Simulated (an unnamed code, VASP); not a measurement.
## Cross-check of EuCuSF between VASP and the unnamed code

Wanted: the spread between two codes on one cell, functional and k mesh.

Program: the unnamed code. Level of theory: plane waves, with VASP 6.6.1 beside it; single point at PBEsol, DFT+U. Results are calculated unless marked as measured.

In doubt: warnings of the run leave room for a lower electronic state, so energies may not be the lowest and differences between runs may mislead.

### 1. Starting point

The structure is tetragonal, space group P4/nmm (No. 129). The conventional cell has a = 3.949 Å, b = 3.949 Å, c = 8.642 Å, α = 90.00°, β = 90.00°, γ = 90.00°. Nearest to Eu lie 4 Cu at 2.47 Å and 4 S at 3.13 Å. Nearest to Cu lie 4 Eu at 2.47 Å. Nearest to S lie 4 F at 2.43 Å and 4 Eu at 3.13 Å. Nearest to F lie 4 S at 2.43 Å. Farther neighbours and most contacts between anions are not listed.

### 2. The unnamed code: single point, PBEsol, DFT+U

The unnamed code runs on its default PAW (the set named soft_2) files.

With cell and atoms fixed, the geometry can't cause a difference; cores, projectors, grids and the points listed under the comparison can.

input.yaml reads:

```yaml
crystal:
  lattice:
    - [3.949, 0.0, 0.0]
    - [0.0, 3.949, 0.0]
    - [0.0, 0.0, 8.642]
  atoms:
    - { symbol: Eu, position: [0.0, 0.5, 0.8292], spin: 7.0 }
    - { symbol: Eu, position: [0.5, 0.0, 0.1708], spin: -7.0 }
    - { symbol: Cu, position: [0.0, 0.0, 0.0], spin: 0.6 }
    - { symbol: Cu, position: [0.5, 0.5, 0.0], spin: -0.6 }
    - { symbol: S, position: [0.0, 0.5, 0.3354] }
    - { symbol: S, position: [0.5, 0.0, 0.6646] }
    - { symbol: F, position: [0.0, 0.0, 0.5] }
    - { symbol: F, position: [0.5, 0.5, 0.5] }
hamiltonian:
  xc: pbesol
  pseudopotentials: { kind: paw }
  hubbard:
    sites:
      - { species: Eu, l: f, u_eff: 7.0 }
      - { species: Cu, l: d, u_eff: 3.0 }
magnetization:
  spin_polarized: true
kpoints:
  mp_grid: { grid: [4, 4, 2] }
scf:
  occupations: { method: gaussian, width: 0.05 }
  n_extra_bands: 15
output:
  forces: true
  stress: true
  eigenvalues: true
  write_density: true
  write_potential: true
  elf: true
  volumetric_format: npy
```

Started as:

```sh
dft run input.yaml --threads 4 --pin off --max-ram 9216MiB --backend cpu --events-out ev --progress --plain --runs-dir out
```

Numbers of over 12 decimals in the logs are rounded to 6 here.

Log:

```text
Eu: projections on atomic orbitals take those of the free atom [Kr 4d10] 4f7 5s2 5p6 5d0 6s2, of charge +0.00 (hamiltonian.pseudopotentials.projection_atoms); the dataset's partial waves leave at most 1.0e-3 of an orbital's norm unspanned inside its sphere
Cu: projections on atomic orbitals take those of the free atom [Ne] 3s2 3p6 3d10 4s1, of charge +0.00 (hamiltonian.pseudopotentials.projection_atoms); the dataset's partial waves leave at most 2.0e-6 of an orbital's norm unspanned inside its sphere
S: projections on atomic orbitals take those of the free atom [Ne] 3s2 3p4, of charge +0.00 (hamiltonian.pseudopotentials.projection_atoms); the dataset's partial waves leave at most 1.6e-7 of an orbital's norm unspanned inside its sphere
F: projections on atomic orbitals take those of the free atom [He] 2s2 2p5, of charge +0.00 (hamiltonian.pseudopotentials.projection_atoms); the dataset's partial waves leave at most 1.6e-8 of an orbital's norm unspanned inside its sphere
scf.n_extra_bands = 15 over 49 filled bands (N_el = 98.0): the run solves 64 bands
Engine: dft, x86_64-unknown-linux-gnu
Pseudopotentials: kind: paw
Pseudopotential: Eu, paw, valence charge 17, recommended cutoff 420 eV (normal), Eu.paw
Pseudopotential: Cu, paw, valence charge 19, recommended cutoff 420 eV (normal), Cu.paw
Pseudopotential: S, paw, valence charge 6, recommended cutoff 420 eV (normal), S.paw
Pseudopotential: F, paw, valence charge 7, recommended cutoff 420 eV (normal), F.paw
Functional definition: PBEsol
  exchange = pbesol_x
  correlation = pbesol_c
Crystal: 8 atoms, lattice volume = 134.769 Å³
Basis set: ecut = 420 eV, 2677 PW (Γ), exchange–correlation on 54×54×120 points (8 copies of the dense FFT grid, shifted against one another)
Bands: 64, of which v1, the nominal top of the filled ones, is band 49 counted from 1 (48 counted from 0)
Symmetry: 4 space group operations
Space group: Pmm2 (ITA 25), of the structure as read, at distance tolerance 5.1e-5 Å
Magnetic group: BNS 59.408 (UNI 506), of the structure as read, at distance tolerance 5.1e-5 Å
k-points: 18 of 32
Non-local potential: Eu, projectors of the file, l = 0: 3, l = 1: 2, l = 2: 2, l = 3: 3
Non-local potential: Cu, projectors of the file, l = 0: 3, l = 1: 2, l = 2: 3, l = 3: 1
Non-local potential: S, projectors of the file, l = 0: 2, l = 1: 2, l = 2: 2
Non-local potential: F, projectors of the file, l = 0: 2, l = 1: 2, l = 2: 1
PAW form: soft (Blöchl's): semilocal exchange-correlation on the pseudo side does not see the compensation charge
PAW frozen core: Eu, regenerated for the run's functional, and the local potential with it (the file was generated under x = pbe(κ = 0.804, μ = 0.219515), c = pbe(β = 0.066725))
PAW frozen core: Cu, regenerated for the run's functional, and the local potential with it (the file was generated under x = pbe(κ = 0.804, μ = 0.219515), c = pbe(β = 0.066725))
PAW frozen core: S, regenerated for the run's functional, and the local potential with it (the file was generated under x = pbe(κ = 0.804, μ = 0.219515), c = pbe(β = 0.066725))
PAW frozen core: F, regenerated for the run's functional, and the local potential with it (the file was generated under x = pbe(κ = 0.804, μ = 0.219515), c = pbe(β = 0.066725))
PAW one-centre angular grid: Eu, 590 points (default); XC on 64 Gauss nodes
PAW one-centre angular grid: Cu, 590 points (default); XC on 64 Gauss nodes
PAW one-centre angular grid: S, 110 points (default); XC on 64 Gauss nodes
PAW one-centre angular grid: F, 110 points (default); XC on 64 Gauss nodes
Initial density: superposition of atomic densities (chi_scale 0.1, normalization cell, long waves kept whole (reshape's long-wave potential 5.96 eV rms))
Starting moments: Σ|m| = 15.2 μB on 4 of 8 sites
Starting magnetic order: antiferromagnet; an inversion exchanges its spin sublattices: spin-degenerate at every k-point
Initial wavefunctions: pseudopotential atomic-orbital guess
Functional: x = pbesol(κ = 0.804, μ = 0.123457), c = pbesol(β = 0.046)
SCF iter   1: F=—  HF=-34071.517022 eV  |F-HF|=—  |Δ(HF+E_count)|=         —  Δρ=3.06e-1 (↑3.06e-1 ↓3.06e-1)  dr2=2.54e3  dr2_m=8.68e-1  M=-0.000 μB ∫|m|=14.120 μB  β_m=0.30  ethr=3.10e-3  ⟨swp⟩=11.4  Hψ=12448  notcnv=0  defer=11
Mixer restart at iter 1: flushing history
preconditioner: auto → Kerker (q_TF=auto, 2.587 Å⁻¹)  [metal: Δε(μ)=0.003 eV  Ē_g=17.185 eV  σ=0.050 eV  W_gap=0.03  n_scr=38 (ndim 8)  ℏωp=28.2 eV  f_vac=0.000  D(μ)=6.47/eV (n_scr^D=56)]
spin=Collinear: Kerker preconditioning applied to the charge; magnetization (m = ρ↑ − ρ↓) channel mixes plain (no charge-response kernel on spin).
SCF iter   2: F=—  HF=-33921.194220 eV  |F-HF|=—  |Δ(HF+E_count)|=    1.50e2  Δρ=8.73e-2 (↑8.73e-2 ↓8.73e-2)  dr2=5.02e2  dr2_m=3.28e-1  M=-0.003 μB ∫|m|=14.000 μB  β_m=0.34  ethr=3.10e-3  ⟨swp⟩=12.1  Hψ=14543  notcnv=0  defer=261
preconditioner: auto → Resta (q_TF=auto, 2.587 Å⁻¹)  ε∞=5.2  [insulator: Δε(μ)=0.125 eV  Ē_g=13.766 eV  σ=0.050 eV  W_gap=0.56  n_scr=38 (ndim 8)  ℏωp=28.2 eV  f_vac=0.000  D(μ)=7.97/eV (n_scr^D=76)  ε∞_Penn≈5.2]
[...]
SCF iter  22: F=—  HF=-33868.119036 eV  |F-HF|=—  |Δ(HF+E_count)|=   1.72e-5  Δρ=5.29e-5 (↑5.29e-5 ↓4.89e-5)  dr2=1.03e-5  dr2_m=2.24e-7  M=-0.000 μB ∫|m|=14.873 μB  β_m=0.62  ethr=1.90e-8  ⟨swp⟩=2.1  Hψ=3847  notcnv=0  defer=313
SCF iter  23: F=—  HF=-33868.119036 eV  |F-HF|=—  |Δ(HF+E_count)|=   2.01e-7  Δρ=4.13e-5 (↑3.82e-5 ↓4.13e-5)  dr2=1.19e-5  dr2_m=1.59e-7  M=-0.000 μB ∫|m|=14.875 μB  β_m=0.48  ethr=1.05e-8  ⟨swp⟩=2.1  Hψ=4042  notcnv=0  defer=313
SCF iter  24: F=—  HF=-33868.119036 eV  |F-HF|=—  |Δ(HF+E_count)|=   7.61e-7  Δρ=1.23e-5 (↑1.23e-5 ↓1.17e-5)  dr2=4.73e-7  dr2_m=1.01e-7  M=-0.000 μB ∫|m|=14.875 μB  β_m=0.54  ethr=1.05e-8  ⟨swp⟩=2.1  Hψ=2695  notcnv=0  defer=313
SCF iter  25: F=—  HF=-33868.119036 eV  |F-HF|=—  |Δ(HF+E_count)|=   1.45e-7  Δρ=1.27e-5 (↑1.27e-5 ↓9.87e-6)  dr2=1.16e-6  dr2_m=9.05e-8  M=0.000 μB ∫|m|=14.875 μB  β_m=0.54  ethr=4.83e-10  ⟨swp⟩=2.1  Hψ=3822  notcnv=0  defer=313
SCF iter  26: F=—  HF=-33868.119036 eV  |F-HF|=—  |Δ(HF+E_count)|=   4.11e-9  Δρ=9.35e-6 (↑7.74e-6 ↓9.35e-6)  dr2=1.06e-7  dr2_m=7.40e-8  M=-0.000 μB ∫|m|=14.875 μB  β_m=0.77  ethr=4.83e-10  ⟨swp⟩=1.2  Hψ=2312  notcnv=0  defer=313
SCF iter  27: F=—  HF=-33868.119036 eV  |F-HF|=—  |Δ(HF+E_count)|=   1.99e-7  Δρ=1.25e-5 (↑9.62e-6 ↓1.25e-5)  dr2=7.13e-7  dr2_m=4.01e-8  M=-0.000 μB ∫|m|=14.875 μB  β_m=0.62  ethr=1.09e-10  ⟨swp⟩=2.1  Hψ=4067  notcnv=0  defer=313  recentre
SCF iter  28: F=—  HF=-33868.119036 eV  |F-HF|=—  |Δ(HF+E_count)|=   4.27e-8  Δρ=8.29e-6 (↑8.29e-6 ↓5.29e-6)  dr2=1.95e-7  dr2_m=2.67e-8  M=-0.000 μB ∫|m|=14.875 μB  β_m=0.76  ethr=1.09e-10  ⟨swp⟩=2.1  Hψ=4069  notcnv=0  defer=313
SCF iter  29: F=—  HF=-33868.119036 eV  |F-HF|=—  |Δ(HF+E_count)|=   7.42e-8  Δρ=1.33e-5 (↑7.49e-6 ↓1.33e-5)  dr2=6.63e-7  dr2_m=1.70e-8  M=-0.000 μB ∫|m|=14.875 μB  β_m=0.64  ethr=1.02e-10  ⟨swp⟩=25.8  Hψ=25737  notcnv=0  recentre
SCF iter  30: F=—  HF=-33868.119036 eV  |F-HF|=—  |Δ(HF+E_count)|=   5.84e-9  Δρ=1.15e-5 (↑1.15e-5 ↓6.31e-6)  dr2=3.76e-7  dr2_m=1.27e-8  M=-0.000 μB ∫|m|=14.875 μB  β_m=0.53  ethr=1.09e-10  ⟨swp⟩=2.0  Hψ=3708  notcnv=0
SCF iter  31: F=-33868.119036 eV  HF=-33868.119036 eV  |F-HF|=2.00e-8  |Δ(HF+E_count)|=   1.12e-8  Δρ=2.95e-6 (↑2.95e-6 ↓2.26e-6)  dr2=2.89e-8  dr2_m=2.56e-9  M=0.000 μB ∫|m|=14.875 μB  ethr=1.02e-10  ⟨swp⟩=8.1  Hψ=16604  notcnv=0
SCF 1 converged in 31 iterations: F = -33868.119036 eV  dr2 = 2.89e-8
  greatest PAW one-centre occupation: 1.001 electrons in one spin orbital (limit 2), on the Eu atom at site 0 (counted from 0), in its partial waves of l = 0
WARN: an SCF from ferrimagnetic starting moments (-7.00, -7.00, 0.60, -0.60, 0.00, 0.00, 0.00, 0.00 Bohr magnetons, atom by atom) was not made, by what the run has read of turns of its moments that order reads lower: the deck asks for what bars it, or types moments that do (magnetization.spin_polarized, in the input reference, names some of the keys), or the run goes by scf.lower_state_search: light, the default, which as a rule tries one only behind a close that has lost an order of both signs, or on which an open d or half-filled 4f shell of a PAW file has lost a moment that was set nearer to Hund's than to what is left; [rest of the remark cut]
SCF converged after 31 iterations
Magnetization: 0.0001 μB (49.0000 up, 49.0000 down)
Absolute magnetization: 14.8840 μB (∫|ρ↑−ρ↓|, with the PAW one-centre terms)
Spin contamination: 7.1928 ħ² per cell (⟨S²⟩ above its minimum at these occupations)
Per-site moments (μB) at R_I (Å): [(6.659099, 1.016910), (-6.659090, 1.016910), (2.264248679053659e-6, 1.016910), (2.2250424873423965e-6, 1.016910), (0.229376, 1.003832), (-0.229361, 1.003832), (-5.1329567965664344e-5, 1.003832), (6.0288197139771436e-5, 1.003832)]
Free energy (F): -33868.119036 eV
Harris-Foulkes:  -33868.119036 eV  (|F-HF|=2.00e-8)
Internal energy: -33868.106361 eV  (E = F + TS)
E sigma→0 (E₀):  -33868.112698 eV
Entropy (-TS):   -0.012675 eV (-1.584 meV/atom)
Fermi energy:    10.194544 eV
--- Per-component energies (eV) ---
  E_band       = -958.237018
  E_kinetic    = 1942.409779
  E_local      = -19835.120809  (includes V_loc(G=0)·N_el)
  E_nonlocal   = 1956.892021
  E_hartree    = 8788.460844
  E_xc         = -879.947168
  E_vxc        = -1013.973632  (∫ρ·V_xc dr)
  E_hubbard    = 1.537992  (on-site DFT+U / exact-exchange correction)
  E_vhub       = -74.652734  (the Hubbard potential's part of the band-sum identity)
  E_paw        = -17394.388746  (= ΣΔE_a)
  E_vpaw       = -1510.718082  (= ΣTr[D̂ρ^β])
  E_aug_tail   = 0.004590  (compensation charges beyond the density's cutoff)
  E_ewald      = -8449.749714
  E_core_change = 1.794850  (= ΣΔE_core)
  E_smearing   = -0.012675  (= −TS)
  E_closure    = -0.000000  (closes the sum)
  Σ components = -33868.119036   (vs F -33868.119036, Δ=0.00e0)
--- Forces (eV/Å), atoms counted from 1 ---
  atom   1  Eu     0.00000000     0.00000000    -7.74528987
  atom   2  Eu     0.00000000     0.00000000     7.74522200
  atom   3  Cu     0.00000000     0.00000000    -0.00009397
  atom   4  Cu     0.00000000     0.00000000    -0.00009658
  atom   5  S      0.00000000     0.00000000    -2.33441125
  atom   6  S      0.00000000     0.00000000     2.33454980
  atom   7  F      0.00000000     0.00000000    -0.00009847
  atom   8  F      0.00000000     0.00000000    -0.00022000
  max |Σ_I F_I| component: 4.38e-4 eV/Å
--- Stress (GPa, compression-positive) ---
       16.015615       0.000000       0.000000
        0.000000      16.015693       0.000000
        0.000000       0.000000      11.380560
  P = ⅓ Tr σ = 14.4706 GPa (144.706 kbar)
--- Band table (eV; the first three rows and the last of 36) ---
  k-point 0 ↑: bands = [... 45 lower, 9.7327, 9.7328, 9.7503, 10.5187, 10.5187, 10.7300, 11.7031, 12.0342, ... 11 higher]
  k-point 1 ↑: bands = [... 45 lower, 9.7293, 9.7293, 10.2861, 10.5005, 10.5005, 10.7979, 11.5789, 12.0509, ... 11 higher]
  k-point 2 ↑: bands = [... 45 lower, 9.2784, 9.5961, 9.7331, 10.1581, 10.3291, 10.5115, 12.2516, 12.3260, ... 11 higher]
  k-point 17 ↓: bands = [... 45 lower, 9.4140, 9.6552, 10.1235, 10.1235, 10.3510, 10.3511, 11.4060, 11.9527, ... 11 higher]
Occupation matrices written to <dir>
```

The job ended after 21 s (4 threads of INTEL XEON PLATINUM 8581C at 2.10GHz (Emerald Rapids), shared host; peak memory 0.82 GiB; 73 s of CPU time).

Reading the cycles: dr2 is the Hartree energy of the density residual (eV), the measure of convergence; HF is the Harris–Foulkes estimate of the energy, which meets the free energy F at convergence.

The run ends at a pressure of 14.47 GPa, with forces up to 7.7 eV/Å.

(Continued in part 2 of 2.)

[Lines on the potential files, build, host, timing and source positions are cut from VASP's logs without a mark.]

[Logs are printed without paths, hosts, clocks, repeated set-up lines and the standing remarks that a program may print on its own settings, such as how far it seeks lower states.]

[Hosts, paths, dates, database ids (printed as entryN), source tags and the programs' standing remarks are cut or masked in the printed files.]
